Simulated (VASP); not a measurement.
# LuCuTeSe with vdW-DF-cx: from relaxation to properties

What structure does LuCuTeSe take at this level, and what are its properties? The steps: rough relaxation of the start cell, full relaxation (vdW-DF-cx), density, ELF and potential (vdW-DF-cx), bands along the symmetry lines (vdW-DF-cx), total and projected DOS (vdW-DF-cx) and elastic constants (vdW-DF-cx). The cell is invented: it takes the structure of a Materials Project entry for LuCuSe2 (space group 156 there), with some of its atoms replaced by other elements, volume scaled by an estimate. It may not be a known or stable phase.

Program: VASP 6.6.1. Level of theory: vdW-DF-cx, 4f electrons in the core; plane waves and PAW (Lu_3, Te, Se, Cu); invented cell. Results are calculated unless marked as measured.

**1. The starting structure**

Before any relaxation, the start is as follows. It takes space group P3m1 (No. 156, trigonal). The conventional cell has a = 4.142 Å, b = 4.142 Å, c = 6.558 Å, α = 90.00°, β = 90.00°, γ = 120.00°. Lu has 3 Se at 2.83 Å and 3 Te at 2.96 Å nearest. Nearest to Te lie 3 Cu at 2.53 Å and 3 Lu at 2.96 Å. Se has 1 Cu at 2.48 Å and 3 Lu at 2.83 Å nearest. Nearest to Cu lie 1 Se at 2.48 Å and 3 Te at 2.53 Å. It derives from LuCuSe2. it takes the structure of a Materials Project entry for LuCuSe2 (space group 156 there), with some of its atoms replaced by other elements, volume scaled by an estimate. Farther neighbours and most contacts between anions are not listed.

Coordinates:

```cif
data_structure
_symmetry_space_group_name_H-M 'P 1'
_symmetry_Int_Tables_number 1
_cell_length_a 4.1423
_cell_length_b 4.1423
_cell_length_c 6.5584
_cell_angle_alpha 90.000
_cell_angle_beta 90.000
_cell_angle_gamma 120.000
_cell_volume 97.46
loop_
_atom_site_label
_atom_site_type_symbol
_atom_site_fract_x
_atom_site_fract_y
_atom_site_fract_z
_atom_site_occupancy
Lu1 Lu 0.00000 0.00000 0.79851 1
Te2 Te 0.33333 0.66667 0.06490 1
Se3 Se 0.66667 0.33333 0.56728 1
Cu4 Cu 0.66667 0.33333 0.18851 1
```

**2. Rough relaxation of the start cell**

The start is only an estimate, so a cheap relaxation brings it near a minimum before any careful run. vdW-DF-cx takes its exchange from the same plasmon model as its correlation. LUSE_VDW switches on a nonlocal correlation term for dispersion.

INCAR

```
SYSTEM = LuCuTeSe
PREC = Normal
ENCUT = 400
EDIFF = 1E-05
NELM = 60
ISMEAR = 0
SIGMA = 0.05
LREAL = .FALSE.
ALGO = Fast
GGA = CX
AGGAC = 0
LUSE_VDW = .TRUE.
LASPH = .TRUE.
NBANDS = 22
LORBIT = 11
LWAVE = .FALSE.
LCHARG = .FALSE.
KPAR = 2
IBRION = 2
NSW = 40
ISIF = 3
EDIFFG = -0.04
```

POSCAR

```
LuCuTeSe
1.0
    4.1423210000      0.0000000000      0.0000000000
   -2.0711610000      3.5873550000      0.0000000000
    0.0000000000      0.0000000000      6.5584490000
Lu Te Se Cu
1 1 1 1
Direct
    0.0000000000      0.0000000000      0.7985107200
    0.3333333300      0.6666666700      0.0648984900
    0.6666666700      0.3333333300      0.5672763600
    0.6666666700      0.3333333300      0.1885144300
```

KPOINTS

```
Automatic mesh
0
Gamma
5 5 3
0 0 0
```

The projector-augmented-wave data sets are Lu_3, Te, Se and Cu (PBE family, release 64).

On the command line:

```sh
$ mpirun -np 2 vasp_std
```

The runs that follow: full relaxation (vdW-DF-cx); density, ELF and potential (vdW-DF-cx); bands along the symmetry lines (vdW-DF-cx); total and projected DOS (vdW-DF-cx); elastic constants (vdW-DF-cx); elastic constants (vdW-DF-cx), try 2.

Before running: what should come out for the relaxed volume and band gap?

With vdW-DF-cx, LuCuTeSe relaxes to 24.47 Å³/atom in space group P3m1 (held by the symmetry of the run) and has an indirect gap of 0.800 eV. Not obtained: elastic constants (vdW-DF-cx), because the run crashed. Not obtained: elastic constants (vdW-DF-cx), try 2, because the run hit its time limit.

| Property | Result |
| --- | --- |
| relaxed volume | 24.47 Å³/atom |
| relaxed conventional cell a, b, c | 4.181, 4.181, 6.465 Å; angles 90.0, 90.0, 120.0° |
| band gap | 0.800 eV, indirect (least direct gap of that run 1.62 eV) |
| gap among the points of the DOS mesh alone, an upper bound | 0.819 eV |

Bands along the symmetry lines (vdW-DF-cx): The path shows an indirect gap of 0.80 eV (valence top at Γ, conduction bottom at M). The least direct gap is 1.62 eV. Spin-orbit coupling is left out, and with elements this heavy it would split and shift bands near the edges, and it can change the kind of a small gap. No search among competing phases was made. All values are for a static lattice at zero temperature.

Measured cost of this study's runs, whether or not they are used above (VASP, vdW-DF-cx, LuCuTeSe, 4 atoms), all on 2 MPI ranks of AMD EPYC 7R43 (Zen 3), shared host:

| run | k-mesh | cutoff | wall time |
| --- | --- | --- | --- |
| cell relaxation | 5×5×3 | 400 eV | 3.4 min |
| cell relaxation | 7×7×4 | 400 eV | 7.8 min |
| SCF | 7×7×4 | 400 eV | 73 s |
| SCF and bands | 7×7×4 | 400 eV | 3 min |
| SCF and DOS | 11×11×6 | 400 eV | 3 min |
| finite displacements and strains (ended with an error) | 7×7×4 | 500 eV | 2.5 min |
| finite displacements and strains (stopped at its time limit) | 7×7×4 | 500 eV | 63 min |

[Lines on the potential files, build, host, timing and source positions are cut from VASP's logs without a mark.]

[Logs are printed without paths, hosts, clocks, repeated set-up lines and the standing remarks that a program may print on its own settings, such as how far it seeks lower states.]

[Hosts, paths, dates, database ids (printed as entryN), source tags and the programs' standing remarks are cut or masked in the printed files.]

[A measured line is paired with the nearest computed mode of its activity, which favours agreement.]

[In band tables of VASP the shares of atoms and orbitals are scaled to a sum of 1 inside the atoms' spheres.]
